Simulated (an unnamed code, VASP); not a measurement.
# TePb: VASP beside the unnamed code

Aim: how closely do two programs agree when they are given the same cell, functional and k mesh? The cell is taken from a series of runs on this material, whose earlier steps may have relaxed, scaled, displaced or heated it; both programs get it as it stands.

Program: the unnamed code. Level of theory: plane waves, with VASP 6.6.1 beside it; PBE with D3(BJ). Results are calculated unless marked as measured.

**1. The starting structure**

It takes space group Fm-3m (No. 225, cubic). Conventional cell: a = 6.472 Å, b = 6.472 Å, c = 6.472 Å, α = 90.00°, β = 90.00°, γ = 90.00°. Te has 6 Pb at 3.24 Å nearest. Nearest to Pb lie 6 Te at 3.24 Å. Farther neighbours and most contacts between anions are not listed.

**2. VASP: relaxation of cell and atoms, PBE with D3(BJ)**

The relaxed volume is the usual yardstick between codes: in a stiff, nearly cubic crystal its relative difference is about their pressure difference at one cell divided by the bulk modulus.

Lines of VASP's logs that name or quote its potential files are left out.

Input file INCAR:

```
SYSTEM = TePb
PREC = Accurate
ENCUT = 500
EDIFF = 1E-07
NELM = 120
ISMEAR = 0
SIGMA = 0.01
LREAL = .FALSE.
ALGO = Normal
GGA = PE
IVDW = 12
NBANDS = 16
LORBIT = 11
LWAVE = .FALSE.
LCHARG = .FALSE.
ISIF = 3
IBRION = 2
NSW = 80
EDIFFG = -0.005
LASPH = .TRUE.
GGA_COMPAT = .FALSE.
NELMIN = 4
EFERMI = MIDGAP
```

Input file POSCAR:

```
TePb
1.0
    0.0000000000      3.2359330000      3.2359330000
    3.2359330000      0.0000000000      3.2359330000
    3.2359330000      3.2359330000      0.0000000000
Te Pb
1 1
Direct
    0.5000000000      0.5000000000      0.5000000000
    0.0000000000      0.0000000000      0.0000000000
```

Input file KPOINTS:

```
Automatic mesh
0
Gamma
8 8 8
0 0 0
```

PAW data sets: Te and Pb_d (PBE family, release 64).

On the command line:

```
$ mpirun -np 1 vasp_std
```

Numbers of over 12 decimals in the logs are rounded to 6 here.

Log:

```text
[banner, memory and clock lines left out]
running    1 mpi-ranks, on    1 nodes
 distrk:  each k-point on    1 cores,    1 groups
 distr:  one band on    1 cores,    1 groups

 POSCAR found type information on POSCAR TePb
 POSCAR found :  2 types and       2 ions
 LDA part: xc-table for (Slater+PW92), standard interpolation
 POSCAR, INCAR and KPOINTS ok, starting setup
 FFT: planning ... GRIDC
 FFT: planning ... GRID_SOFT
 FFT: planning ... GRID
 WAVECAR not read
 entering main loop
       N       E                     dE             d eps       ncg     rms          rms(c)
DAV:   1     0.143729835494E+03    0.14373E+03   -0.90722E+03   936   0.117E+03
DAV:   2     0.169406452807E+01   -0.14204E+03   -0.13872E+03   984   0.298E+02
DAV:   3    -0.740134986004E+01   -0.90954E+01   -0.90715E+01  1184   0.811E+01
DAV:   4    -0.762179121055E+01   -0.22044E+00   -0.22039E+00  1200   0.150E+01
DAV:   5    -0.762862444982E+01   -0.68332E-02   -0.68332E-02  1344   0.217E+00    0.331E+00
DAV:   6    -0.750674870030E+01    0.12188E+00   -0.28319E-01  1320   0.385E+00    0.203E+00
DAV:   7    -0.750333524891E+01    0.34135E-02   -0.84462E-02  1176   0.147E+00    0.910E-01
DAV:   8    -0.750524050857E+01   -0.19053E-02   -0.97703E-03  1168   0.103E+00    0.136E-01
DAV:   9    -0.750514265275E+01    0.97856E-04   -0.11575E-03  1440   0.374E-01    0.568E-02
DAV:  10    -0.750518218193E+01   -0.39529E-04   -0.13623E-04  1144   0.884E-02    0.194E-02
DAV:  11    -0.750518835030E+01   -0.61684E-05   -0.26351E-05  1280   0.405E-02    0.123E-02
DAV:  12    -0.750518833705E+01    0.13241E-07   -0.13683E-06  1080   0.101E-02    0.803E-03
DAV:  13    -0.750518798984E+01    0.34721E-06   -0.58358E-07  1208   0.573E-03    0.201E-03
DAV:  14    -0.750518805233E+01   -0.62486E-07   -0.15173E-07   744   0.357E-03
   1 F= -.83060459E+01 E0= -.83060459E+01  d E =-.830605E+01
 curvature:   0.00 expect dE= 0.000E+00 dE for cont linesearch  0.000E+00
 trial: gam= 0.00000 g(F)=  0.760E-61 g(S)=  0.750E-04 ort = 0.000E+00 (trialstep = 0.100E+01)
 search vector abs. value=  0.750E-04
 bond charge predicted
       N       E                     dE             d eps       ncg     rms          rms(c)
DAV:   1    -0.750425710974E+01    0.93088E-03   -0.30120E-02  1192   0.278E+00    0.168E-01
DAV:   2    -0.750342309772E+01    0.83401E-03   -0.15977E-03  1184   0.668E-01    0.621E-02
DAV:   3    -0.750327722844E+01    0.14587E-03   -0.60443E-04  1208   0.372E-01    0.124E-02
DAV:   4    -0.750327978781E+01   -0.25594E-05   -0.10336E-05  1048   0.308E-02    0.932E-03
DAV:   5    -0.750328258356E+01   -0.27958E-05   -0.25963E-06  1232   0.146E-02    0.251E-03
DAV:   6    -0.750328257592E+01    0.76489E-08   -0.19880E-07   800   0.690E-03
   2 F= -.83060791E+01 E0= -.83060791E+01  d E =-.331553E-04
 trial-energy change:   -0.000033  1 .order   -0.000026   -0.000075    0.000022
 step:   0.8307(harm=  0.7728)  dis= 0.00000  next Energy=    -8.306081 (dE=-0.350E-04)
 reached required accuracy - stopping structural energy minimisation
```

From OUTCAR (step 2):

```text
ion  position               nearest neighbor table
   1  0.500  0.500  0.500-   2 3.24   2 3.24   2 3.24   2 3.24   2 3.24   2 3.24
   2  0.000  0.000  0.000-   1 3.24   1 3.24   1 3.24   1 3.24   1 3.24   1 3.24

  LATTYP: Found a face centered cubic cell.
 ALAT       =     6.4718660000

 Subroutine GETGRP returns: Found 48 space group operations
 (whereof 48 operations were pure point group operations)

The static configuration has the point symmetry O_h .

 Found     29 irreducible k-points:

   k-points           NKPTS =     29   k-points in BZ     NKDIM =     29   number of bands    NBANDS=     16

   dimension x,y,z NGX =    36 NGY =   36 NGZ =   36
   dimension x,y,z NGXF=    72 NGYF=   72 NGZF=   72

   ENCUT  =  500.0 eV  36.75 Ry    6.06 a.u.   8.34  8.34  8.34*2*pi/ulx,y,z

   NELECT =      20.0000    total number of electrons

 k-points in reciprocal lattice and weights: Automatic mesh
   0.00000000  0.00000000  0.00000000       0.002
   0.12500000  0.00000000  0.00000000       0.016
   0.25000000  0.00000000  0.00000000       0.016
   0.37500000  0.00000000  0.00000000       0.016
   0.50000000  0.00000000  0.00000000       0.008
   0.12500000  0.12500000  0.00000000       0.012
   0.25000000  0.12500000  0.00000000       0.047
   0.37500000  0.12500000  0.00000000       0.047
   0.50000000  0.12500000  0.00000000       0.047
[...]
-0.37500000  0.50000000  0.12500000       0.023
  -0.25000000  0.50000000  0.25000000       0.012

 Edisp (eV)   -0.80086

 average (electrostatic) potential at core
       1 -88.2397       2 -91.6758

 E-fermi :   5.9665

 k-point     1 :       0.0000    0.0000    0.0000
  band No.  band energies     occupation
    ...
      6      -6.4039      2.00000
      7      -0.0045      2.00000
      8       4.2578      2.00000
      9       4.2578      2.00000
     10       4.2578      2.00000
     11       9.6714      0.00000
     12       9.6714      0.00000
     13       9.6714      0.00000
     14      11.3970      0.00000
     15      11.3970      0.00000
    ...

 k-point     2 :       0.1250    0.0000    0.0000
  band No.  band energies     occupation
    ...
      6      -6.2704      2.00000
      7      -0.4381      2.00000
      8       4.2976      2.00000
      9       4.2976      2.00000
     10       4.4992      2.00000
     11       8.8974      0.00000
     12       9.0761      0.00000
     13       9.0761      0.00000
     14      11.2410      0.00000
     15      11.6900      0.00000
    ...

 k-point     3 :       0.2500    0.0000    0.0000
  band No.  band energies     occupation
    ...
      6      -5.8863      2.00000
      7      -1.4116      2.00000
      8       4.4209      2.00000
      9       4.4209      2.00000
     10       4.9450      2.00000
     11       7.7208      0.00000
     12       8.0501      0.00000
     13       8.0501      0.00000
     14      11.5563      0.00000
     15      12.4859      0.00000
    ...

 Edisp (eV)   -0.80280

  Total       0.00947     0.00947     0.00947     0.00000    -0.00000     0.00000
  in kB       0.22438     0.22438     0.22438     0.00000    -0.00000     0.00000
  external pressure =        0.22 kB  Pullay stress =        0.00 kB

  energy-cutoff  :      500.00
  volume of cell :       67.61
      direct lattice vectors                 reciprocal lattice vectors
     0.000000000  3.233419346  3.233419346    -0.154635062  0.154635062  0.154635062
     3.233419346  0.000000000  3.233419346     0.154635062 -0.154635062  0.154635062
     3.233419346  3.233419346  0.000000000     0.154635062  0.154635062 -0.154635062

 POSITION                                       TOTAL-FORCE (eV/Angst)
 -----------------------------------------------------------------------------------
      3.23342      3.23342      3.23342         0.000000      0.000000      0.000000
      3.23342      3.23342      0.00000        -0.000000     -0.000000     -0.000000
 -----------------------------------------------------------------------------------
    total drift:                                0.000000      0.000000      0.000000

  FREE ENERGIE OF THE ION-ELECTRON SYSTEM (eV)
  ---------------------------------------------------
  free  energy   TOTEN  =        -8.3060790544 eV

  energy  without entropy=       -8.3060790544  energy(sigma->0) =       -8.30607905

 reached required accuracy - stopping structural energy minimisation

 total charge
# of ion       s       p       d       tot
------------------------------------------
    1        1.374   2.003   0.018   3.395
    2        1.461   0.577   9.833  11.871
--------------------------------------------------
tot          2.835   2.580   9.851  15.266

[... 3 further parts left out ...]
```

CONTCAR:

```
TePb
   1.00000000000000
     0.0000000000000000    3.2334193459294345    3.2334193459294345
     3.2334193459294345    0.0000000000000000    3.2334193459294345
     3.2334193459294345    3.2334193459294345    0.0000000000000000
  Te              Pb
     1     1
Direct
     0.5000000000000000    0.5000000000000000    0.5000000000000000
     0.0000000000000000    0.0000000000000000    1.0000000000000000
```

**3. The unnamed code: relaxation of cell and atoms, PBE with D3(BJ)**

The unnamed code runs on its default PAW (the set named soft_2) files.

The same cell, functional and mesh now go to the unnamed code, which takes its cutoff from its data sets.

Input file input.yaml:

```yaml
crystal:
  lattice:
    - [0.0, 3.2359331512, 3.2359331512]
    - [3.2359331512, 0.0, 3.2359331512]
    - [3.2359331512, 3.2359331512, 0.0]
  atoms:
    - { symbol: Te, position: [0.5, 0.5, 0.5] }
    - { symbol: Pb, position: [0.0, 0.0, 0.0] }
kpoints:
  mp_grid: { grid: [8, 8, 8] }
hamiltonian:
  xc: pbe
  dispersion: d3bj
scf:
  occupations: { method: fixed }
output:
  forces: true
  stress: true
  eigenvalues: true
  write_density: true
  write_potential: true
  elf: true
  volumetric_format: npy
relax:
  adjacent_minimum: "off"
  f_tol: 0.001
  max_steps: 60
  cell: { stress_tol: 0.01 }
```

On the command line:

```
$ dft run input.yaml --threads 4 --pin off --max-ram 8192MiB --backend cpu --events-out ev --progress --plain --runs-dir out
```

Log:

```text
Engine: dft, aarch64-unknown-linux-gnu
Pseudopotentials: kind: paw
Pseudopotential: Te, paw, valence charge 16, recommended cutoff 420 eV (normal), Te.paw
Pseudopotential: Pb, paw, valence charge 14, recommended cutoff 420 eV (normal), Pb.paw
Functional definition: PBE
  parameter kappa = 0.804
  parameter beta = 0.066725
  exchange = pbe_x(kappa = kappa, mu = beta*pi^2/3)
  correlation = pbe_c(beta = beta)
Crystal: 2 atoms, lattice volume = 67.769 Å³
Basis set: ecut = 420 eV, 1363 PW (Γ), exchange–correlation on 64×64×64 points (8 copies of the dense FFT grid, shifted against one another)
Bands: 19, of which v1, the nominal top of the filled ones, is band 15 counted from 1 (14 counted from 0)
Symmetry: 48 space group operations
Space group: Fm-3m (ITA 225), of the structure as read, at distance tolerance 4.1e-5 Å
k-points: 29 of 512
Non-local potential: Te, projectors of the file, l = 0: 2, l = 1: 2, l = 2: 2, l = 3: 2
Non-local potential: Pb, projectors of the file, l = 0: 2, l = 1: 2, l = 2: 2, l = 3: 2
PAW form: soft (Blöchl's): semilocal exchange-correlation on the pseudo side does not see the compensation charge
PAW one-centre angular grid: Te, 590 points (default); XC on 64 Gauss nodes
PAW one-centre angular grid: Pb, 590 points (default); XC on 64 Gauss nodes
Initial density: superposition of atomic densities (neutral atoms: chi_scale 0, normalization atom), corrected by the library's trained network
Initial wavefunctions: pseudopotential atomic-orbital guess
Functional: x = pbe(κ = 0.804, μ = 0.219515), c = pbe(β = 0.066725)
SCF iter   1: F=—  HF=-18887.971203 eV  |F-HF|=—  |Δ(HF+E_count)|=         —  Δρ=4.93e-4  dr2=1.58e-4  ethr=1.77e-3  ⟨swp⟩=5.0  Hψ=2312  notcnv=0  defer=49
preconditioner: auto → none  [insulator: Δε(μ)=0.738 eV  Ē_g=14.719 eV  n_scr=14 (ndim 8)  ℏωp=20.2 eV  f_vac=0.014  ε∞_Penn≈2.9]
SCF iter   2: F=—  HF=-18887.969289 eV  |F-HF|=—  |Δ(HF+E_count)|=   1.91e-3  Δρ=3.72e-4  dr2=7.48e-5  ethr=5.26e-7  ⟨swp⟩=3.0  Hψ=1507  notcnv=0  defer=50
SCF iter   3: F=—  HF=-18887.969292 eV  |F-HF|=—  |Δ(HF+E_count)|=   3.27e-6  Δρ=1.82e-4  dr2=1.33e-5  ethr=2.49e-7  ⟨swp⟩=2.0  Hψ=775  notcnv=0  defer=43
SCF iter   4: F=—  HF=-18887.969318 eV  |F-HF|=—  |Δ(HF+E_count)|=   2.55e-5  Δρ=6.30e-5  dr2=2.87e-6  ethr=4.44e-8  ⟨swp⟩=2.0  Hψ=995  notcnv=0  defer=51
SCF iter   5: F=—  HF=-18887.969316 eV  |F-HF|=—  |Δ(HF+E_count)|=   1.54e-6  Δρ=2.94e-5  dr2=6.72e-7  ethr=9.58e-9  ⟨swp⟩=2.0  Hψ=977  notcnv=0  defer=51
SCF iter   6: F=-18887.969316 eV  HF=-18887.969316 eV  |F-HF|=8.35e-8  |Δ(HF+E_count)|=   2.10e-7  Δρ=9.61e-6  dr2=6.53e-8  ethr=3.33e-10  ⟨swp⟩=11.5  Hψ=5041  notcnv=0
SCF 1 converged in 6 iterations: F = -18887.969316 eV  dr2 = 6.53e-8
  greatest PAW one-centre occupation: 0.998 electrons in one spin orbital (limit 2), on the Te atom at site 0 (counted from 0), in its partial waves of l = 2
relax step   1: F+E_penalty+E_count = -18887.96931589 eV  Δ(F+E_penalty+E_count) = +0.000e0 eV  max|allowed force component| = 1.689e-29 eV/Å  Δτ_max = 0.0000 Å  P = -0.044 GPa  Ω = 67.769 Å³  (6 SCF iters, dr2 threshold 1.00e-7 eV, accepted)
[...]
relax step   2: F+E_penalty+E_count = -18887.96933720 eV  Δ(F+E_penalty+E_count) = -2.131e-5 eV  max|allowed force component| = 4.891e-29 eV/Å  Δτ_max = 0.0000 Å  P = +0.013 GPa  Ω = 67.679 Å³  energy of the carried Pulay correction = +1.249e-5 eV  (4 SCF iters, dr2 threshold 4.87e-9 eV, accepted)
[...]
relax step   3: F+E_penalty+E_count = -18887.96933520 eV  Δ(F+E_penalty+E_count) = +1.998e-6 eV  max|allowed force component| = 5.621e-30 eV/Å  Δτ_max = 0.0000 Å  P = -0.000 GPa  Ω = 67.699 Å³  energy of the carried Pulay correction = +9.709e-6 eV  (4 SCF iters, dr2 threshold 4.00e-10 eV, accepted)
[...]
relax step   4: F+E_penalty+E_count = -18887.96933193 eV  Δ(F+E_penalty+E_count) = +3.276e-6 eV  max|allowed force component| = 1.311e-29 eV/Å  Δτ_max = 0.0000 Å  P = -0.000 GPa  Ω = 67.699 Å³  stress off target by 1.99e-5 GPa  SCF on the basis re-selected at this cell (its energy is not comparable with the rows above)  (5 SCF iters)
basis re-selected at this cell: Δ(F+E_penalty+E_count) = +3.276e-6 eV, ΔP = +0.000 GPa vs the last step (what re-selecting the basis moved, of the pressure what is left beyond the Pulay correction that the steps carried, after the strain that the cell walked since its last selection, with what the two solves' SCF thresholds leave and, on support functions, any second-order correction that the steps lacked; it is no m [...]
SCF converged after 5 iterations
Free energy (F): -18887.969332 eV
Harris-Foulkes:  -18887.969332 eV  (|F-HF|=3.64e-12)
Internal energy: -18887.969332 eV  (E = F + TS)
E sigma→0 (E₀):  -18887.969332 eV
Fermi energy:    8.648408 eV
--- Per-component energies (eV) ---
  E_band       = -317.832711
  E_kinetic    = 468.282612
  E_local      = -2390.750724  (includes V_loc(G=0)·N_el)
  E_nonlocal   = 39.809972
  E_hartree    = 1257.103980
  E_xc         = -345.531495
  E_vxc        = -237.068194  (∫ρ·V_xc dr)
  E_paw        = -15066.535356  (= ΣΔE_a)
  E_vpaw       = -712.314152  (= ΣTr[D̂ρ^β])
  E_aug_tail   = -0.000163  (compensation charges beyond the density's cutoff)
  E_ewald      = -2849.546196
  E_disp       = -0.801962  (pairwise vdW)
  E_smearing   = -0.000000  (= −TS)
  E_closure    = 0.000000  (closes the sum)
  Σ components = -18887.969332   (vs F -18887.969332, Δ=0.00e0)
--- Forces (eV/Å), atoms counted from 1 ---
  atom   1  Te     0.00000000    -0.00000000     0.00000000
  atom   2  Pb    -0.00000000    -0.00000000     0.00000000
  max |Σ_I F_I| component: 2.64e-29 eV/Å
--- Stress (GPa, compression-positive) ---
       -0.000020       0.000000      -0.000000
       -0.000000      -0.000020      -0.000000
        0.000000      -0.000000      -0.000020
  P = ⅓ Tr σ = -0.0000 GPa (-0.000 kbar)
--- Band table (eV; the first three rows and the last of 29) ---
  k-point 0: bands = [... 11 lower, 3.0474, 7.3082, 7.3082, 7.3082, 12.7187, 12.7187, 12.7187, 14.4714]
  k-point 1: bands = [... 11 lower, 2.6153, 7.3479, 7.3479, 7.5492, 11.9469, 12.1262, 12.1262, 14.3063]
  k-point 2: bands = [... 11 lower, 1.6452, 7.4709, 7.4709, 7.9950, 10.7714, 11.1019, 11.1019, 14.6166]
  k-point 28: bands = [... 11 lower, 0.6870, 4.8829, 4.8829, 8.2905, 10.3216, 13.8697, 13.8697, 15.4889]
--- Relaxed structure (3 steps of the walk, 3 accepted, 1 SCFs on fresh bases) ---
  F+E_penalty+E_count = -18887.96933193 eV   max|allowed force component| = 1.311e-29 eV/Å   (the final SCF, on the basis selected at the relaxed cell)
  cell:  # Å, volume = 67.6990 Å³
    - [0, 3.234824, 3.234824]
    - [3.234824, 0, 3.234824]
    - [3.234824, 3.234824, 0]
  atoms:
    - { symbol: Te, position: [0.5, 0.5, 0.5] }
    - { symbol: Pb, position: [0, 0, 0] }
```

Elapsed: 2.6 s, on 4 threads of Arm Neoverse V2, shared host; peak memory 0.38 GiB.

**4. Side by side**

Known differences besides the potentials themselves: fixed occupations in the unnamed code, narrow Gaussian smearing in VASP; the data sets hold 30 valence electrons in the unnamed code (on its default PAW (the set named soft_2) files) and 20 in VASP; the cutoff is 420 eV in the unnamed code and 500 eV in VASP; the unnamed code adds a Pulay correction to the stress that steers its cell, VASP none. Total energies have different zeros and are not compared.

The two programs side by side:

```
                                         quantity  unnamed  VASP  difference
                                      volume (Å³)   67.70  67.61     +0.13 %
edge a after relaxation, in the typed setting (Å)   4.575  4.573     +0.04 %
```

**5. What came out**

* difference in volume (relaxation of cell and atoms, PBE with D3(BJ)): 0.13 %

The difference in volume is 0.13 % (relaxation of cell and atoms, PBE with D3(BJ)), within the 1.2 % picked in this series as the mark of a large difference, as far as the stopping tolerances let one tell. The data sets hold unlike numbers of valence electrons (30 in the unnamed code and 20 in VASP), so part of the differences may come from the potentials. Such differences can come from data sets, numerical settings and the points named under the comparisons, not from the functional's error against experiment.

[Lines on the potential files, build, host, timing and source positions are cut from VASP's logs without a mark.]

[Logs are printed without paths, hosts, clocks, repeated set-up lines and the standing remarks that a program may print on its own settings, such as how far it seeks lower states.]

[Hosts, paths, dates, database ids (printed as entryN), source tags and the programs' standing remarks are cut or masked in the printed files.]

[VASP runs that did not converge can be left out without a line of their own.]
